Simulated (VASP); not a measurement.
# Si (Fd-3m) in VASP: further runs

Si is run at these levels: HSE06, PBE0; tasks: single point.

Everything below comes from runs of VASP 6.6.1. Logs are shortened: lines on timing, memory, paths and dates and some standing lists are left out, and cuts for length are marked.

### Step 1. The cell of the first run

Symmetry: Fd-3m, No. 227, cubic system. The conventional cell has a = 5.427 Å, b = 5.427 Å, c = 5.427 Å, α = 90.00°, β = 90.00°, γ = 90.00°. Si (site symmetry -43m) has 4 Si at 2.35 Å within 3.1 Å.

### Step 2. Single point, HSE06, non-collinear spin, zero start, spin-orbit coupling

Input file POSCAR:

```
Si
1.0
    0.0000000000      2.7135600000      2.7135600000
    2.7135600000      0.0000000000      2.7135600000
    2.7135600000      2.7135600000      0.0000000000
Si
2
Direct
    0.7500000000      0.7500000000      0.7500000000
    0.5000000000      0.5000000000      0.5000000000
```

Input file INCAR.step1:

```
  PREC = Accurate
  ENCUT = 520
  EDIFF = 1E-5
  ISMEAR = -1
  SIGMA = 0.02
  LREAL = False
  LASPH = True
  NELM = 150
  ALGO = Normal
  ISIF = 2
  LWAVE = True
  LCHARG = False
  LNONCOLLINEAR = True
  MAGMOM = 0 0 0 0 0 0
  LORBIT = 11
  LSORBIT = True
  GGA_COMPAT = False
  LORBMOM = True
  GGA = PE
  NBANDS = 20
  LUSENCCL = False
```

Input file INCAR.step2:

```
  PREC = Accurate
  ENCUT = 520
  EDIFF = 1E-6
  ISMEAR = -1
  SIGMA = 0.02
  LREAL = False
  LASPH = True
  NELM = 150
  ALGO = Normal
  ISIF = 2
  LWAVE = False
  LCHARG = False
  LNONCOLLINEAR = True
  MAGMOM = 0 0 0 0 0 0
  LORBIT = 11
  LSORBIT = True
  GGA_COMPAT = False
  LORBMOM = True
  GGA = PE
  LHFCALC = True
  HFSCREEN = 0.2079
  PRECFOCK = Normal
  ISTART = 1
  NBANDS = 20
  LUSENCCL = False
```

Input file KPOINTS:

```
regular mesh
0
Gamma
  4 4 4
```

Potentials or basis: VASP PAW PBE potentials, release 64 (Si).

Run with:

```sh
cat potpaw_PBE.64/Si/POTCAR > POTCAR
cp INCAR.step1 INCAR
mpirun -np 1 vasp_ncl > vasp.out
cp INCAR.step2 INCAR
mpirun -np 1 vasp_ncl > vasp.out
```

OUTCAR:

```text
PREC = Accurate
   ENCUT = 520
   EDIFF = 1E-6
   ISMEAR = -1
   LREAL = False
   LASPH = True
   NELM = 150
   ISIF = 2
   LNONCOLLINEAR = True
   LORBIT = 11
   LSORBIT = True
   GGA = PE
   LHFCALC = True
   HFSCREEN = 0.2079
   PRECFOCK = Normal
   ISTART = 1

 ion  position               nearest neighbor table
   1  0.750  0.750  0.750-   2 2.35   2 2.35   2 2.35   2 2.35
   2  0.500  0.500  0.500-   1 2.35   1 2.35   1 2.35   1 2.35

  LATTYP: Found a face centered cubic cell.
 ALAT       =     5.4271200000

  Lattice vectors:

 A1 = (   0.0000000000,   2.7135600000,   2.7135600000)
 A2 = (   2.7135600000,   0.0000000000,   2.7135600000)
 A3 = (   2.7135600000,   2.7135600000,   0.0000000000)

Analysis of symmetry for initial positions (statically):
=====================================================================
 Subroutine PRICEL returns:
 Original cell was already a primitive cell.

 Routine SETGRP: Setting up the symmetry group for a
 face centered cubic supercell.

 Subroutine GETGRP returns: Found 48 space group operations
 (whereof 24 operations were pure point group operations)
 out of a pool of 48 trial point group operations.

The static configuration has the point symmetry T_d .
 The point group associated with its full space group is O_h .

Analysis of symmetry for dynamics (positions and initial velocities):
=====================================================================
 Subroutine PRICEL returns:
 Original cell was already a primitive cell.

 Routine SETGRP: Setting up the symmetry group for a
 face centered cubic supercell.

 Subroutine GETGRP returns: Found 48 space group operations
 (whereof 24 operations were pure point group operations)
 out of a pool of 48 trial point group operations.

The dynamic configuration has the point symmetry T_d .
 The point group associated with its full space group is O_h .

Analysis of structural, dynamic, and magnetic symmetry:
=====================================================================
 Subroutine PRICEL returns:
 Original cell was already a primitive cell.

 Routine SETGRP: Setting up the symmetry group for a
 face centered cubic supercell.

 Subroutine GETGRP returns: Found 48 space group operations
 (whereof 24 operations were pure point group operations)
 out of a pool of 48 trial point group operations.

The overall configuration has the point symmetry T_d .
 The point group associated with its full space group is O_h .

 Subroutine INISYM returns: Found 48 space group operations
 (whereof 24 operations are pure point group operations),
 and found     1 'primitive' translations

----------------------------------------------------------------------------------------

                                     Primitive cell

  volume of cell :      39.9621

  direct lattice vectors                    reciprocal lattice vectors
     0.000000000  2.713560000  2.713560000    -0.184259792  0.184259792  0.184259792
     2.713560000  0.000000000  2.713560000     0.184259792 -0.184259792  0.184259792
     2.713560000  2.713560000  0.000000000     0.184259792  0.184259792 -0.184259792

  length of vectors
     3.837553354  3.837553354  3.837553354     0.319147321  0.319147321  0.319147321

  position of ions in fractional coordinates (direct lattice)
     0.750000000  0.750000000  0.750000000
     0.500000000  0.500000000  0.500000000

  ion indices of the primitive-cell ions
   primitive index   ion index
                 1           1
                 2           2

----------------------------------------------------------------------------------------

 KPOINTS: regular mesh

Automatic generation of k-mesh.
 Grid dimensions read from file:
 generate k-points for:    4    4    4

 Generating k-lattice:

  Cartesian coordinates                     Fractional coordinates (reciprocal lattice)
[... 82 lines left out ...]
  energy-cutoff  :      520.00
  volume of cell :       39.96
 maximum number of plane-waves:      2180
 NGX is ok and might be reduce to    30
  NGX = 24; NGY = 24; NGZ = 24

 number of electron       8.0000000 magnetization      -0.0000000     -0.0000000     -0.0000000

 number of electron       8.0000000 magnetization       0.0000000      0.0000000      0.0000000

 Free energy of the ion-electron system (eV)
  ---------------------------------------------------
  ext. energy  EPLUGINS =         0.00000000
  ---------------------------------------------------
  free energy    TOTEN  =       -12.38279223 eV

  energy without entropy =      -12.38279223  energy(sigma->0) =      -12.38279223

 E-fermi :   5.9303     XC(G=0):  -7.8359

 val. band max:        5.5169649329   @ k =   0.0000   0.0000   0.0000
 cond. band min:       6.8222502822   @ k =   0.5000   0.5000   0.0000
 fundamental gap:      1.3052853493
 Fermi energy:         5.9302634698

 k-point     1 :       0.0000    0.0000    0.0000
  band No.  band energies     occupation
      1      -7.7745      1.00000
      2      -7.7745      1.00000
      3       5.4660      1.00000
      4       5.4660      1.00000
      5       5.5170      1.00000
      6       5.5170      1.00000
[... 173 lines left out ...]
     19      17.4489      0.00000
     20      17.4489      0.00000

------------------------ aborting loop because EDIFF is reached ----------------------------------------

  FORCE on cell =-STRESS in cart. coord.  units (eV):
  Direction    XX          YY          ZZ          XY          YZ          ZX
  --------------------------------------------------------------------------------------
  -------------------------------------------------------------------------------------
  Total        0.2404626      0.2404626      0.2404626      0.0000000     -0.0000000     -0.0000000
  in kB        9.6407281      9.6407281      9.6407281      0.0000000     -0.0000000     -0.0000000
  external PRESSURE =       9.6407281 kB  Pullay stress =       0.0000000 kB

 VOLUME and BASIS-vectors are now :
 -----------------------------------------------------------------------------
  energy-cutoff  :      520.00
  volume of cell :       39.96
      direct lattice vectors                 reciprocal lattice vectors
     0.000000000  2.713560000  2.713560000    -0.184259792  0.184259792  0.184259792
     2.713560000  0.000000000  2.713560000     0.184259792 -0.184259792  0.184259792
     2.713560000  2.713560000  0.000000000     0.184259792  0.184259792 -0.184259792

 POSITION                                       TOTAL-FORCE (eV/Angst)
 -----------------------------------------------------------------------------------
      4.07034      4.07034      4.07034         0.000000      0.000000      0.000000
      2.71356      2.71356      2.71356        -0.000000     -0.000000     -0.000000
 -----------------------------------------------------------------------------------
    total drift:                                0.000001     -0.000000      0.000000

  FREE ENERGIE OF THE ION-ELECTRON SYSTEM (eV)
  ---------------------------------------------------
  free  energy   TOTEN  =       -12.3827922332 eV

  energy  without entropy=      -12.3827922332  energy(sigma->0) =      -12.38279223

 orbital moment (x)

 # of ion     p       tot
 --------------------------------
  1         0.000   0.000
  2         0.000   0.000
 --------------------------------
            0.000   0.000

 orbital moment (y)

 # of ion     p       tot
 --------------------------------
  1         0.000   0.000
  2         0.000   0.000
 --------------------------------
            0.000   0.000

 orbital moment (z)

 # of ion     p       tot
 --------------------------------
  1         0.000   0.000
  2         0.000   0.000
 --------------------------------
            0.000   0.000

 Spin-Orbit-Coupling matrix elements

 Ion:    1  E_soc:     -0.0003114
 l=   1
     0.0000000    -0.0000519    -0.0000519
    -0.0000519     0.0000000    -0.0000519
    -0.0000519    -0.0000519     0.0000000
 l=   2
     0.0000000     0.0000000     0.0000000     0.0000000     0.0000000
     0.0000000     0.0000000     0.0000000     0.0000000     0.0000000
     0.0000000     0.0000000     0.0000000     0.0000000     0.0000000
     0.0000000     0.0000000     0.0000000     0.0000000     0.0000000
     0.0000000     0.0000000     0.0000000     0.0000000     0.0000000
 l=   3
     0.0000000     0.0000000     0.0000000     0.0000000     0.0000000     0.0000000     0.0000000
     0.0000000     0.0000000     0.0000000     0.0000000     0.0000000     0.0000000     0.0000000
     0.0000000     0.0000000     0.0000000     0.0000000     0.0000000     0.0000000     0.0000000
     0.0000000     0.0000000     0.0000000     0.0000000     0.0000000     0.0000000     0.0000000
     0.0000000     0.0000000     0.0000000     0.0000000     0.0000000     0.0000000     0.0000000
     0.0000000     0.0000000     0.0000000     0.0000000     0.0000000     0.0000000     0.0000000
     0.0000000     0.0000000     0.0000000     0.0000000     0.0000000     0.0000000     0.0000000

 Ion:    2  E_soc:     -0.0003114
 l=   1
     0.0000000    -0.0000519    -0.0000519
    -0.0000519     0.0000000    -0.0000519
    -0.0000519    -0.0000519     0.0000000
 l=   2
     0.0000000     0.0000000     0.0000000     0.0000000     0.0000000
     0.0000000     0.0000000     0.0000000     0.0000000     0.0000000
     0.0000000     0.0000000     0.0000000     0.0000000     0.0000000
     0.0000000     0.0000000     0.0000000     0.0000000     0.0000000
     0.0000000     0.0000000     0.0000000     0.0000000     0.0000000
 l=   3
     0.0000000     0.0000000     0.0000000     0.0000000     0.0000000     0.0000000     0.0000000
     0.0000000     0.0000000     0.0000000     0.0000000     0.0000000     0.0000000     0.0000000
     0.0000000     0.0000000     0.0000000     0.0000000     0.0000000     0.0000000     0.0000000
     0.0000000     0.0000000     0.0000000     0.0000000     0.0000000     0.0000000     0.0000000
     0.0000000     0.0000000     0.0000000     0.0000000     0.0000000     0.0000000     0.0000000
     0.0000000     0.0000000     0.0000000     0.0000000     0.0000000     0.0000000     0.0000000
     0.0000000     0.0000000     0.0000000     0.0000000     0.0000000     0.0000000     0.0000000

 total charge

# of ion       s       p       d       tot
------------------------------------------
    1        0.748   0.981   0.000   1.729
    2        0.748   0.981   0.000   1.729
--------------------------------------------------
tot          1.496   1.961   0.000   3.458

 magnetization (x)

# of ion       s       p       d       tot
------------------------------------------
    1        0.000  -0.000   0.000   0.000
    2        0.000   0.000   0.000   0.000
--------------------------------------------------
tot          0.000   0.000   0.000   0.000

 magnetization (y)

# of ion       s       p       d       tot
------------------------------------------
    1       -0.000   0.000   0.000   0.000
    2        0.000   0.000   0.000   0.000
--------------------------------------------------
tot          0.000   0.000   0.000   0.000

 magnetization (z)

# of ion       s       p       d       tot
------------------------------------------
    1        0.000   0.000   0.000   0.000
    2        0.000   0.000   0.000   0.000
--------------------------------------------------
tot          0.000   0.000   0.000   0.000
```

Run time: 6.8 min. Hardware: 1 × NVIDIA H100 80GB with 1 thread of AMD EPYC 7R13 (Zen 3), shared host; peak memory 1.3 GiB.

What came out:

```
Free energy                                           : -12.3828 eV
Pressure                                              : 1.0 GPa
Net moment                                            : 0.00 μB per cell
Valence electrons inside the program's atomic spheres : Si 1.73
```

Moments on the atoms (μB; x, y, z):
```
Si  0.00 0.00 0.00
Si  0.00 0.00 0.00
```

Caveat: the k points lie up to 0.50 Å⁻¹ apart; the PAW data sets were made with another functional, which shifts forces and pressure a little.

### Step 3. Single point, PBE0, non-collinear spin, zero start, spin-orbit coupling

POSCAR is that of step 2.

Input file INCAR.step1:

```
SYSTEM = Si
PREC = Accurate
ENCUT = 520
EDIFF = 1E-5
ISMEAR = -1
SIGMA = 0.02
LREAL = .FALSE.
LASPH = .TRUE.
NELM = 150
ALGO = Normal
ISIF = 2
LWAVE = .TRUE.
LCHARG = .FALSE.
LNONCOLLINEAR = .TRUE.
MAGMOM = 0 0 0 0 0 0
LORBIT = 11
LSORBIT = .TRUE.
GGA_COMPAT = .FALSE.
LORBMOM = .TRUE.
GGA = PE
NBANDS = 20
LUSENCCL = .FALSE.
```

Input file INCAR.step2:

```
SYSTEM = Si
PREC = Accurate
ENCUT = 520
EDIFF = 1E-6
ISMEAR = -1
SIGMA = 0.02
LREAL = .FALSE.
LASPH = .TRUE.
NELM = 150
ALGO = Normal
ISIF = 2
LWAVE = .FALSE.
LCHARG = .FALSE.
LNONCOLLINEAR = .TRUE.
MAGMOM = 0 0 0 0 0 0
LORBIT = 11
LSORBIT = .TRUE.
GGA_COMPAT = .FALSE.
LORBMOM = .TRUE.
GGA = PE
LHFCALC = .TRUE.
AEXX = 0.25
PRECFOCK = Normal
ISTART = 1
NBANDS = 20
LUSENCCL = .FALSE.
```

Input file KPOINTS:

```
regular mesh
0
G
  4 4 4
  0 0 0
```

Potentials or basis: VASP PAW PBE potentials, release 64 (Si).

Run with:

```sh
cat potpaw_PBE.64/Si/POTCAR > POTCAR
cp INCAR.step1 INCAR
mpirun -np 1 vasp_ncl > vasp.out
cp INCAR.step2 INCAR
mpirun -np 1 vasp_ncl > vasp.out
```

Run time: 6.7 min. Hardware: 1 × NVIDIA H100 80GB with 1 thread of AMD EPYC 7R13 (Zen 3), shared host; peak memory 1.3 GiB.

Results (log left out):

| Quantity | Value |
| --- | --- |
| Free energy | -13.4481 eV |
| Pressure | 0.7 GPa |
| Net moment | 0.00 μB per cell |
| Valence electrons inside the program's atomic spheres | Si 1.73 |

Moments on the atoms (μB; x, y, z):
```
Si  0.00 0.00 0.00
Si  0.00 0.00 0.00
```

Caveat: the k points lie up to 0.50 Å⁻¹ apart; the PAW data sets were made with another functional, which shifts forces and pressure a little.
